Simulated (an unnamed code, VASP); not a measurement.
# Mg (hcp) in two plane-wave programs

Aim: how closely do two programs agree when they are given the same cell, functional and k mesh? The cell is taken from a series of runs on this material, whose earlier steps may have relaxed, scaled, displaced or heated it; both programs get it as it stands.

Method: plane waves, with VASP 6.6.1 beside it; B3LYP, in the unnamed code.

### Step 1. Starting point

The structure is hexagonal, space group P6_3/mmc (No. 194). Conventional cell: a = 3.171 Å, b = 3.171 Å, c = 5.167 Å, α = 90.00°, β = 90.00°, γ = 120.00°. Nearest to Mg lie 12 Mg at 3.17 Å.

### Step 2. VASP: single point, B3LYP

With cell and atoms fixed, the geometry can't cause a difference; cores, projectors, grids and the points listed under the comparison can.

Lines of VASP's logs that name or quote its potential files are left out.

The run reads the wave functions of an earlier VASP run, which isn't shown here.

INCAR reads:

```
SYSTEM = Mg
PREC = Accurate
ENCUT = 400
EDIFF = 1E-06
NELM = 100
ISMEAR = -1
SIGMA = 0.05
LREAL = .FALSE.
ALGO = Normal
LHFCALC = .TRUE.
AEXX = 0.2
GGA = B3
AGGAX = 0.72
AGGAC = 0.81
ALDAC = 0.19
LASPH = .TRUE.
NBANDS = 8
PRECFOCK = Fast
LORBIT = 11
LWAVE = .FALSE.
LCHARG = .FALSE.
KPAR = 8
ISIF = 2
```

POSCAR reads:

```
Mg
1.0
    3.1714325570      0.0000000000      0.0000000000
   -1.5857162785      2.7465411607      0.0000000000
    0.0000000000      0.0000000000      5.1672380618
Mg
2
Direct
    0.3333333333      0.6666666667      0.2500000000
    0.6666666667      0.3333333333      0.7500000000
```

KPOINTS reads:

```
Automatic mesh
0
Gamma
8 8 5
0 0 0
```

Potentials, in the order of the species: Mg (PBE family, release 64).

The run is started by

```bash
$ mpirun -np 8 vasp_std
```

Numbers of over 12 decimals in the logs are rounded to 6 here.

Output:

```text
[banner, memory and clock lines left out]
running    8 mpi-ranks, on    1 nodes
 distrk:  each k-point on    1 cores,    8 groups
 distr:  one band on    1 cores,    1 groups

 POSCAR found type information on POSCAR Mg
 POSCAR found :  1 types and       2 ions
|                                                                             |
|           W    W    AA    RRRRR   N    N  II  N    N   GGGG   !!!           |
|           W    W   A  A   R    R  NN   N  II  NN   N  G    G  !!!           |
|           W    W  A    A  R    R  N N  N  II  N N  N  G       !!!           |
|           W WW W  AAAAAA  RRRRR   N  N N  II  N  N N  G  GGG   !            |
|           WW  WW  A    A  R   R   N   NN  II  N   NN  G    G                |
|           W    W  A    A  R    R  N    N  II  N    N   GGGG   !!!           |
|                                                                             |
|     For optimal performance we recommend to set                             |
|       NCORE = 2 up to number-of-cores-per-socket                            |
|     NCORE specifies how many cores store one orbital (NPAR=cpu/NCORE).      |
|     This setting can greatly improve the performance of VASP for DFT.       |
|     The default, NCORE=1 might be grossly inefficient on modern             |
|     multi-core architectures or massively parallel machines. Do your        |
|     Unfortunately you need to use the default for GW and RPA                |
|     calculations (for HF NCORE is supported but not extensively tested      |
|     yet).                                                                   |
|                                                                             |

|                                                                             |
|               ----> ADVICE to this user running VASP <----                  |
|                                                                             |
|     You enforced a specific xc type in the INCAR file but a different       |
|     [... a line on the potential file left out ...]
|     I HOPE YOU KNOW WHAT YOU ARE DOING!                                     |
|                                                                             |

 LDA part: xc-table for (Slater(with rela. corr.)+VWN3), standard interpolation
 found WAVECAR, reading the header
 POSCAR, INCAR and KPOINTS ok, starting setup
 FFT: planning ... GRIDC
 FFT: planning ... GRID_SOFT
 FFT: planning ... GRID
 reading WAVECAR
 the WAVECAR file was read successfully
 initial charge from wavefunction
 entering main loop
       N       E                     dE             d eps       ncg     rms          rms(c)
DAV:   1    -0.174976026433E+01   -0.17498E+01   -0.14142E-01   480   0.261E+00    0.132E-01
DAV:   2    -0.175164795521E+01   -0.18877E-02   -0.39417E-03   648   0.301E-01    0.102E-01
DAV:   3    -0.175180206365E+01   -0.15411E-03   -0.29512E-04   648   0.566E-02    0.686E-02
DAV:   4    -0.175182216464E+01   -0.20101E-04   -0.12070E-05   560   0.198E-02    0.447E-02
DAV:   5    -0.175182054668E+01    0.16180E-05   -0.24935E-06   552   0.119E-02    0.287E-02
DAV:   6    -0.175181819375E+01    0.23529E-05   -0.15558E-06   496   0.834E-03    0.183E-02
DAV:   7    -0.175181698363E+01    0.12101E-05   -0.79943E-07   264   0.560E-03    0.117E-02
DAV:   8    -0.175181645265E+01    0.53098E-06   -0.38624E-07   288   0.402E-03
   1 F= -.17518165E+01 E0= -.17502491E+01  d E =-.313462E-02
```

Parts of OUTCAR (step 2):

```text
ion  position               nearest neighbor table
   1  0.333  0.667  0.250-   2 3.17   2 3.17   2 3.17   2 3.17   2 3.17   2 3.17
   2  0.667  0.333  0.750-   1 3.17   1 3.17   1 3.17   1 3.17   1 3.17   1 3.17

  LATTYP: Found a hexagonal cell.
 ALAT       =     3.1714325570
 C/A-ratio  =     1.6293072512

 Subroutine GETGRP returns: Found 24 space group operations
 (whereof 12 operations were pure point group operations)

The static configuration has the point symmetry D_3d.
 The point group associated with its full space group is D_6h.

 Found     30 irreducible k-points:

   k-points           NKPTS =     30   k-points in BZ     NKDIM =    320   number of bands    NBANDS=      8

   dimension x,y,z NGX =    24 NGY =   24 NGZ =   36
   dimension x,y,z NGXF=    48 NGYF=   48 NGZF=   72

   ENCUT  =  400.0 eV  29.40 Ry    5.42 a.u.   5.17  5.17  8.43*2*pi/ulx,y,z

   NELECT =       4.0000    total number of electrons

 k-points in reciprocal lattice and weights: Automatic mesh
   0.00000000  0.00000000  0.00000000       0.003
   0.12500000  0.00000000  0.00000000       0.019
   0.25000000  0.00000000  0.00000000       0.019
   0.37500000  0.00000000  0.00000000       0.019
   0.50000000  0.00000000  0.00000000       0.009
   0.12500000  0.12500000  0.00000000       0.019
   0.25000000  0.12500000  0.00000000       0.038
   0.37500000  0.12500000  0.00000000       0.038
   0.25000000  0.25000000  0.00000000       0.019
[...]
0.25000000  0.25000000  0.40000000       0.038
   0.37500000  0.25000000  0.40000000       0.038

  exchange ACFDT corr.  =         0.00000000  see jH, gK, PRB 81, 115126

 average (electrostatic) potential at core
       1 -35.2426       2 -35.2426

 E-fermi :   2.9586

 k-point     1 :       0.0000    0.0000    0.0000
  band No.  band energies     occupation
      1      -5.2746      2.00000
      2       0.8443      2.00000
      3       1.2679      2.00000
      4      15.0199      0.00000
      5      15.0199      0.00000
      6      15.1164      0.00000
      7      15.1164      0.00000
      8      15.8834      0.00000

 k-point     2 :       0.1250    0.0000    0.0000
  band No.  band energies     occupation
      1      -4.9259      2.00000
      2       1.1757      2.00000
      3       1.6146      2.00000
      4      11.3206      0.00000
      5      13.2079      0.00000
      6      13.9742      0.00000
      7      16.2026      0.00000
      8      16.5191      0.00000

 k-point     3 :       0.2500    0.0000    0.0000
  band No.  band energies     occupation
      1      -3.8824      2.00000
      2       2.2101      2.00000
      3       2.6525      1.99562
      4       7.5081      0.00000
      5      11.8691      0.00000
      6      11.9515      0.00000
      7      12.4949      0.00000
      8      14.1599      0.00000

  Total        0.2317425      0.2317425      0.2634305     -0.0000000     -0.0000000     -0.0000000
  in kB        8.2492844      8.2492844      9.3772733     -0.0000000     -0.0000000     -0.0000000
  external PRESSURE =       8.6252807 kB  Pullay stress =       0.0000000 kB

  energy-cutoff  :      400.00
  volume of cell :       45.01
      direct lattice vectors                 reciprocal lattice vectors
     3.171432557  0.000000000  0.000000000     0.315314919  0.182047153  0.000000000
    -1.585716279  2.746541161  0.000000000     0.000000000  0.364094307  0.000000000
     0.000000000  0.000000000  5.167238062     0.000000000  0.000000000  0.193526984

 POSITION                                       TOTAL-FORCE (eV/Angst)
 -----------------------------------------------------------------------------------
     -0.00000      1.83103      1.29181         0.000000      0.000000      0.000000
      1.58572      0.91551      3.87543        -0.000000     -0.000000      0.000000
 -----------------------------------------------------------------------------------
    total drift:                               -0.000000     -0.000000     -0.000000

  FREE ENERGIE OF THE ION-ELECTRON SYSTEM (eV)
  ---------------------------------------------------
  free  energy   TOTEN  =        -1.7518164527 eV

  energy  without entropy=       -1.7486818305  energy(sigma->0) =       -1.75024914

 total charge
# of ion       s       p       d       tot
------------------------------------------
    1        0.223   0.134   0.012   0.369
    2        0.223   0.134   0.012   0.369
--------------------------------------------------
tot          0.446   0.268   0.024   0.738

[... 3 further parts left out ...]
```

The run ends at a pressure of 0.86 GPa.

### Step 3. The unnamed code: single point, B3LYP

The unnamed code runs on its default PAW (the set named soft_2) files.

The same cell, functional (in two slightly different forms), mesh and smearing now go to the unnamed code.

input.yaml reads:

```yaml
crystal:
  lattice:
    - [3.171432557, 0.0, 0.0]
    - [-1.5857162785, 2.7465411607, 0.0]
    - [0.0, 0.0, 5.1672380618]
  atoms:
    - { symbol: Mg, position: [0.3333333333, 0.6666666667, 0.25] }
    - { symbol: Mg, position: [0.6666666667, 0.3333333333, 0.75] }
basis:
  ecutwfc: 420
  xc_grid: 2
hamiltonian:
  xc: b3lyp
kpoints:
  mp_grid: { grid: [8, 8, 5] }
scf:
  occupations: { method: fermi_dirac, width: 0.05 }
  max_iter: 150
output:
  forces: true
  stress: true
checkpoint:
  write: "../Mg.b3lyp.run"
  compress: false
  write_wavefunctions: false
  write_every: 100000
```

The run is started by

```bash
$ dft run input.yaml --threads 8 --pin off --max-ram 13189MiB --backend cpu --events-out ev --progress --plain --runs-dir out
```

Output:

```text
Warning: output.stress: scf.convergence.dr2_threshold = 1e-7 eV (the SCF's general default) is looser than the 2e-10 eV advised for a printed stress (1e-10 eV for each atom of the cell: 2). What an SCF threshold leaves in a stress goes as its square root, and in the free energy as the threshold itself, and one threshold admits the most on a small cell: [figures from the program's tests cut] Set scf.convergence.dr2_threshold to 2e-10 eV or tighter. The threshold is an SCF's pass mark: one that does not reach it within its budget of iterations ends unconverged, or closes short of it on a stop that the run arms, and scf.convergence.dr2_threshold's page says what that costs each kind of run
Warning: output.stress: scf.exx.energy_threshold = 1e-6 eV is looser than the 2e-8 eV advised for a stress under a hybrid functional (1e-8 eV for each atom of the cell: 2). Every SCF of the exchange loop can meet its threshold on dr2 while the loop round them stops early: no threshold on dr2 bounds what that leaves in the stress. Set scf.exx.energy_threshold to 2e-8 eV or tighter. The threshold is the loop's pass mark: a loop that does not reach it within its budget of cycles ends unconverged, and scf.exx.energy_threshold's page has the law
Engine: dft, aarch64-unknown-linux-gnu
Pseudopotentials: kind: paw
Pseudopotential: Mg, paw, valence charge 10, recommended cutoff 420 eV (normal), Mg.paw
Functional definition: B3LYP
  parameter a0 = 0.2
  parameter ax = 0.72
  parameter ac = 0.81
  exchange = (1 - a0 - ax)*slater_x + ax*b88_x + a0*exact_x
  correlation = (1 - ac)*vwn_rpa_c + ac*lyp_c
Crystal: 2 atoms, lattice volume = 45.009 Å³
Basis set: ecut = 420 eV, 881 PW (Γ), exchange–correlation on 48×48×72 points (8 copies of the dense FFT grid, shifted against one another)
Bands: 14, of which v1, the nominal top of the filled ones, is band 10 counted from 1 (9 counted from 0)
Symmetry: 24 space group operations
Space group: P63/mmc (ITA 194), of the structure as read, at distance tolerance 3.6e-5 Å
k-points: 30 of 320
Non-local potential: Mg, projectors of the file, l = 0: 3, l = 1: 2, l = 2: 1
PAW form: soft (Blöchl's): semilocal exchange-correlation on the pseudo side does not see the compensation charge
PAW frozen core: Mg, regenerated for the run's functional, and the local potential with it (the file was generated under x = pbe(κ = 0.804, μ = 0.219515), c = pbe(β = 0.066725))
PAW one-centre angular grid: Mg, 110 points (default); XC on 64 Gauss nodes
Initial density: superposition of atomic densities (neutral atoms: chi_scale 0, normalization atom), corrected by the library's trained network
Initial wavefunctions: pseudopotential atomic-orbital guess
Functional: x = 0.1 slater + 0.9 b88, c = 0.19 vwn_rpa + 0.81 lyp, warm-up for x = 0.08 slater + 0.72 b88 + 0.2 exact, c = 0.19 vwn_rpa + 0.81 lyp
SCF iter   1: F=—  HF=-3853.125922 eV  |F-HF|=—  |Δ(HF+E_count)|=         —  Δρ=3.12e-3  dr2=5.23e-3  ethr=1.77e-3  ⟨swp⟩=12.1  Hψ=2240  notcnv=1
preconditioner: auto → none  [insulator: Δε(μ)=0.307 eV  Ē_g=6.994 eV  σ=0.050 eV  W_gap=0.56  n_scr=8 (ndim 8)  ℏωp=11.1 eV  f_vac=0.000  D(μ)=0.59/eV (n_scr^D=2)]
SCF iter   2: F=—  HF=-3853.126639 eV  |F-HF|=—  |Δ(HF+E_count)|=   7.17e-4  Δρ=1.58e-3  dr2=1.44e-3  ethr=2.61e-5  ⟨swp⟩=3.1  Hψ=856  notcnv=0  defer=9
iter 3 solved again at ethr=4.01e-8 eV; its pass at ethr=7.19e-6 eV (dr2=8.02e-6 eV) is discarded
SCF iter   3: F=—  HF=-3853.127001 eV  |F-HF|=—  |Δ(HF+E_count)|=   3.62e-4  Δρ=1.94e-4  dr2=6.92e-6  ethr=4.01e-8  ⟨swp⟩=4.1  Hψ=2016  notcnv=0  defer=3
eigensolver tolerance schedule: the retry pair's looser diagonalisation over-reported the residual by 0.16 of it (diagonalisation noise at 0.16 of the residual, at the tolerance the schedule requests for it); recorded, not acted on — ethr = c·dr2/N_el stays at c = 1.0e-1
SCF iter   4: F=—  HF=-3853.126996 eV  |F-HF|=—  |Δ(HF+E_count)|=   4.69e-6  Δρ=4.38e-5  dr2=4.58e-7  ethr=3.46e-8  ⟨swp⟩=3.1  Hψ=1039  notcnv=0  defer=2
SCF iter   5: F=—  HF=-3853.126996 eV  |F-HF|=—  |Δ(HF+E_count)|=   4.23e-7  Δρ=1.11e-5  dr2=1.90e-8  ethr=2.29e-9  ⟨swp⟩=3.1  Hψ=1040  notcnv=0  defer=2
SCF iter   6: F=—  HF=-3853.126996 eV  |F-HF|=—  |Δ(HF+E_count)|=   2.26e-8  Δρ=1.50e-6  dr2=3.61e-10  ethr=9.51e-11  ⟨swp⟩=3.1  Hψ=1038  notcnv=0  defer=2
SCF iter   7: F=-3853.126996 eV  HF=-3853.126996 eV  |F-HF|=1.36e-12  |Δ(HF+E_count)|=  3.33e-10  Δρ=9.54e-8  dr2=1.70e-12  ethr=1.80e-12  ⟨swp⟩=3.1  Hψ=1038  notcnv=0  defer=2
SCF 1 converged in 7 iterations: F = -3853.126996 eV  dr2 = 1.70e-12
  greatest PAW one-centre occupation: 1.000 electrons in one spin orbital (limit 2), on the Mg atom at site 1 (counted from 0), in its partial waves of l = 0
Initial density: handed on by an earlier stage of this run
Initial wavefunctions: those handed on with the density
Functional: x = 0.08 slater + 0.72 b88 + 0.2 exact, c = 0.19 vwn_rpa + 0.81 lyp
Frozen-core exchange: fock
iter 1 solved again at ethr=6.71e-6 eV; its pass at ethr=1.00e-1 eV (dr2=1.34e-3 eV) is discarded
SCF iter   1: F=—  HF=-3854.334501 eV  |F-HF|=—  |Δ(HF+E_count)|=         —  Δρ=3.07e-3  dr2=1.69e-3  ethr=6.71e-6  ⟨swp⟩=4.8  Hψ=2286  notcnv=0
preconditioner: auto → none  [insulator: Δε(μ)=0.486 eV  Ē_g=8.255 eV  σ=0.050 eV  W_gap=0.52  n_scr=8 (ndim 8)  ℏωp=11.1 eV  f_vac=0.000  D(μ)=0.51/eV (n_scr^D=2)]
[...]
SCF iter   7: F=-3854.334581 eV  HF=-3854.334581 eV  |F-HF|=2.41e-10  |Δ(HF+E_count)|=   8.98e-8  Δρ=6.62e-7  dr2=1.07e-6  ethr=7.65e-10  ⟨swp⟩=3.0  Hψ=862  notcnv=0
SCF 2 stopped early in 7 iterations: F = -3854.334581 eV  dr2 = 1.07e-6
  greatest PAW one-centre occupation: 1.000 electrons in one spin orbital (limit 2), on the Mg atom at site 1 (counted from 0), in its partial waves of l = 1
hybrid outer 1: dexx = +1.973e-3 eV, tail = 1.92e-5 eV
Frozen-core exchange: fock
SCF iter   1: F=—  HF=-3854.334399 eV  |F-HF|=—  |Δ(HF+E_count)|=         —  Δρ=3.40e-5  dr2=2.92e-6  ethr=4.79e-7  ⟨swp⟩=2.8  Hψ=875  notcnv=0
preconditioner: auto → none  [insulator: Δε(μ)=0.472 eV  Ē_g=8.258 eV  σ=0.050 eV  W_gap=0.51  n_scr=8 (ndim 8)  ℏωp=11.1 eV  f_vac=0.000  D(μ)=0.51/eV (n_scr^D=2)]
SCF iter   2: F=—  HF=-3854.334399 eV  |F-HF|=—  |Δ(HF+E_count)|=   7.72e-8  Δρ=5.60e-6  dr2=2.60e-6  ethr=1.59e-9  ⟨swp⟩=4.0  Hψ=1193  notcnv=0
SCF iter   3: F=—  HF=-3854.334515 eV  |F-HF|=—  |Δ(HF+E_count)|=   1.16e-4  Δρ=7.11e-6  dr2=1.08e-7  ethr=2.33e-11  ⟨swp⟩=4.4  Hψ=1524  notcnv=0  defer=5
SCF iter   4: F=—  HF=-3854.334515 eV  |F-HF|=—  |Δ(HF+E_count)|=   1.27e-9  Δρ=1.91e-6  dr2=7.88e-8  ethr=2.33e-11  ⟨swp⟩=3.0  Hψ=834  notcnv=0  defer=1
SCF iter   5: F=—  HF=-3854.334515 eV  |F-HF|=—  |Δ(HF+E_count)|=   2.70e-7  Δρ=3.04e-6  dr2=3.53e-8  ethr=3.64e-12  ⟨swp⟩=4.1  Hψ=1204  notcnv=0  defer=5
SCF iter   6: F=—  HF=-3854.334515 eV  |F-HF|=—  |Δ(HF+E_count)|=  1.19e-10  Δρ=1.64e-7  dr2=2.92e-8  ethr=3.64e-12  ⟨swp⟩=3.1  Hψ=801  notcnv=0  defer=1
Mixer restart at iter 6: flushing history
SCF iter   7: F=—  HF=-3854.334516 eV  |F-HF|=—  |Δ(HF+E_count)|=   6.85e-8  Δρ=1.51e-6  dr2=1.72e-8  ethr=1.00e-12  ⟨swp⟩=4.3  Hψ=858  notcnv=0
SCF iter   8: F=-3854.334516 eV  HF=-3854.334516 eV  |F-HF|=5.00e-12  |Δ(HF+E_count)|=   3.42e-8  Δρ=9.89e-7  dr2=1.03e-8  ethr=1.00e-12  ⟨swp⟩=3.6  Hψ=818  notcnv=0
SCF 3 converged in 8 iterations: F = -3854.334516 eV  dr2 = 1.03e-8
  Residual-converged pass: ⟨swp⟩=2.0  Hψ=667  notcnv=0  max |occ|·‖R‖ = 2.2e-6 eV (tolerance 2.4e-6 eV)  dr2=1.03e-8  dr2_onsite=4.08e-12  max |Δocc| = 2.8e-13
hybrid outer 2: dexx = +1.470e-6 eV, tail = 3.51e-8 eV, Δε = 2.29e-3 eV (about 1.86e-4 eV left of the loop's levels)
hybrid SCF converged: 2 outer / 15 inner (+7 warm-up), last move |dexx| = 1.47e-6 eV, tail = 3.51e-8 eV
Stability not checked: this state was not tested for a lower state beside it, because the functional holds exact exchange (a hybrid, or Hartree-Fock), whose exchange loop this test does not read (fock_operator; see scf.lower_state_search)
Free energy (F): -3854.334516 eV
Frozen-core exchange: fock
Harris-Foulkes:  -3854.334516 eV  (|F-HF|=5.00e-12)
Internal energy: -3854.330662 eV  (E = F + TS)
E sigma→0 (E₀):  -3854.332589 eV
Entropy (-TS):   -0.003854 eV (-1.927 meV/atom)
Fermi energy:    6.023982 eV
--- Per-component energies (eV) ---
  E_band       = -772.939671
  E_kinetic    = 150.322308
  E_local      = -3221.272032  (includes V_loc(G=0)·N_el)
  E_nonlocal   = 184.637716
  E_hartree    = 1153.502384
  E_xc         = -46.190779
  E_vxc        = -59.550765  (∫ρ·V_xc dr)
  E_exx        = -88.007871  (= α·E_x^exact, valence–valence)
  E_paw        = -514.247560  (= ΣΔE_a)
  E_vpaw       = 41.933748  (= ΣTr[D̂ρ^β])
  E_aug_tail   = -0.000000  (compensation charges beyond the density's cutoff)
  E_ewald      = -1473.047522
  E_core_change = -0.027306  (= ΣΔE_core)
  E_smearing   = -0.003854  (= −TS)
  E_closure    = -0.000000  (closes the sum)
  Σ components = -3854.334516   (vs F -3854.334516, Δ=4.55e-13)
--- Forces (eV/Å), atoms counted from 1 ---
  atom   1  Mg    -0.00000000     0.00000000     0.00000000
  atom   2  Mg    -0.00000000    -0.00000000     0.00000000
  max |Σ_I F_I| component: 1.39e-17 eV/Å
--- Stress (GPa, compression-positive) ---
        0.834142      -0.000000       0.000000
        0.000000       0.834142       0.000000
        0.000000       0.000000       1.031395
  P = ⅓ Tr σ = 0.8999 GPa (8.999 kbar)
--- Band table (eV; the first three rows and the last of 30) ---
  k-point 0: bands = [... 6 lower, -40.3248, -40.3248, -2.2058, 3.9353, 4.3622, 18.0627, 18.0627]
  k-point 1: bands = [... 6 lower, -40.3253, -40.3253, -1.9510, 1.8191, 7.1978, 16.7857, 18.2380]
  k-point 2: bands = [... 6 lower, -40.3265, -40.3265, -1.1935, 0.0691, 10.2313, 13.4391, 18.6732]
  k-point 29: bands = [... 6 lower, -40.3360, -40.3350, 5.2732, 5.3353, 6.9577, 7.1628, 8.7789]
  guard bands above this table: 1 of the run's 14 bands, where the rule asks 2: the bands that hold charge and the lowest empty level above them stay in the table. The solve was not asked for them (output.publish_guard_bands: true or output.eigenvalues: true publishes all)
```

Elapsed: 4.8 s, on 8 threads of Arm Neoverse V2, shared host.

The run ends at a pressure of 0.90 GPa.

### Step 4. Comparison

Known differences besides the potentials themselves: exact exchange at q = 0 is treated differently, which shows on coarse meshes; VASP keeps PBE cores, the unnamed code makes them for the functional; the data sets hold 20 valence electrons in the unnamed code (on its default PAW (the set named soft_2) files) and 4 in VASP; the cutoff is 420 eV in the unnamed code and 400 eV in VASP; VASP's log shows a relativistic correction to its local exchange, the unnamed code's none; VASP takes a coarser grid for exact exchange (PRECFOCK = Fast). Total energies have different zeros and are not compared.

The two programs side by side:

| quantity | unnamed code | VASP | difference |
| --- | --- | --- | --- |
| pressure (GPa) | 0.90 | 0.86 | +0.04 |

### Step 5. Results

* difference in pressure (single point, B3LYP): 0.037 GPa

**Reading.** The difference in pressure is 0.037 GPa (single point, B3LYP), within the 1 GPa picked in this series as the mark of a large difference. The data sets hold unlike numbers of valence electrons (20 in the unnamed code and 4 in VASP), so part of the differences may come from the potentials. How closely two codes agree says nothing of how well the functional describes the real material.

[Lines on the potential files, build, host, timing and source positions are cut from VASP's logs without a mark.]

[Logs are printed without paths, hosts, clocks, repeated set-up lines and the standing remarks that a program may print on its own settings, such as how far it seeks lower states.]

[Hosts, paths, dates, database ids (printed as entryN), source tags and the programs' standing remarks are cut or masked in the printed files.]

[VASP runs that did not converge can be left out without a line of their own.]
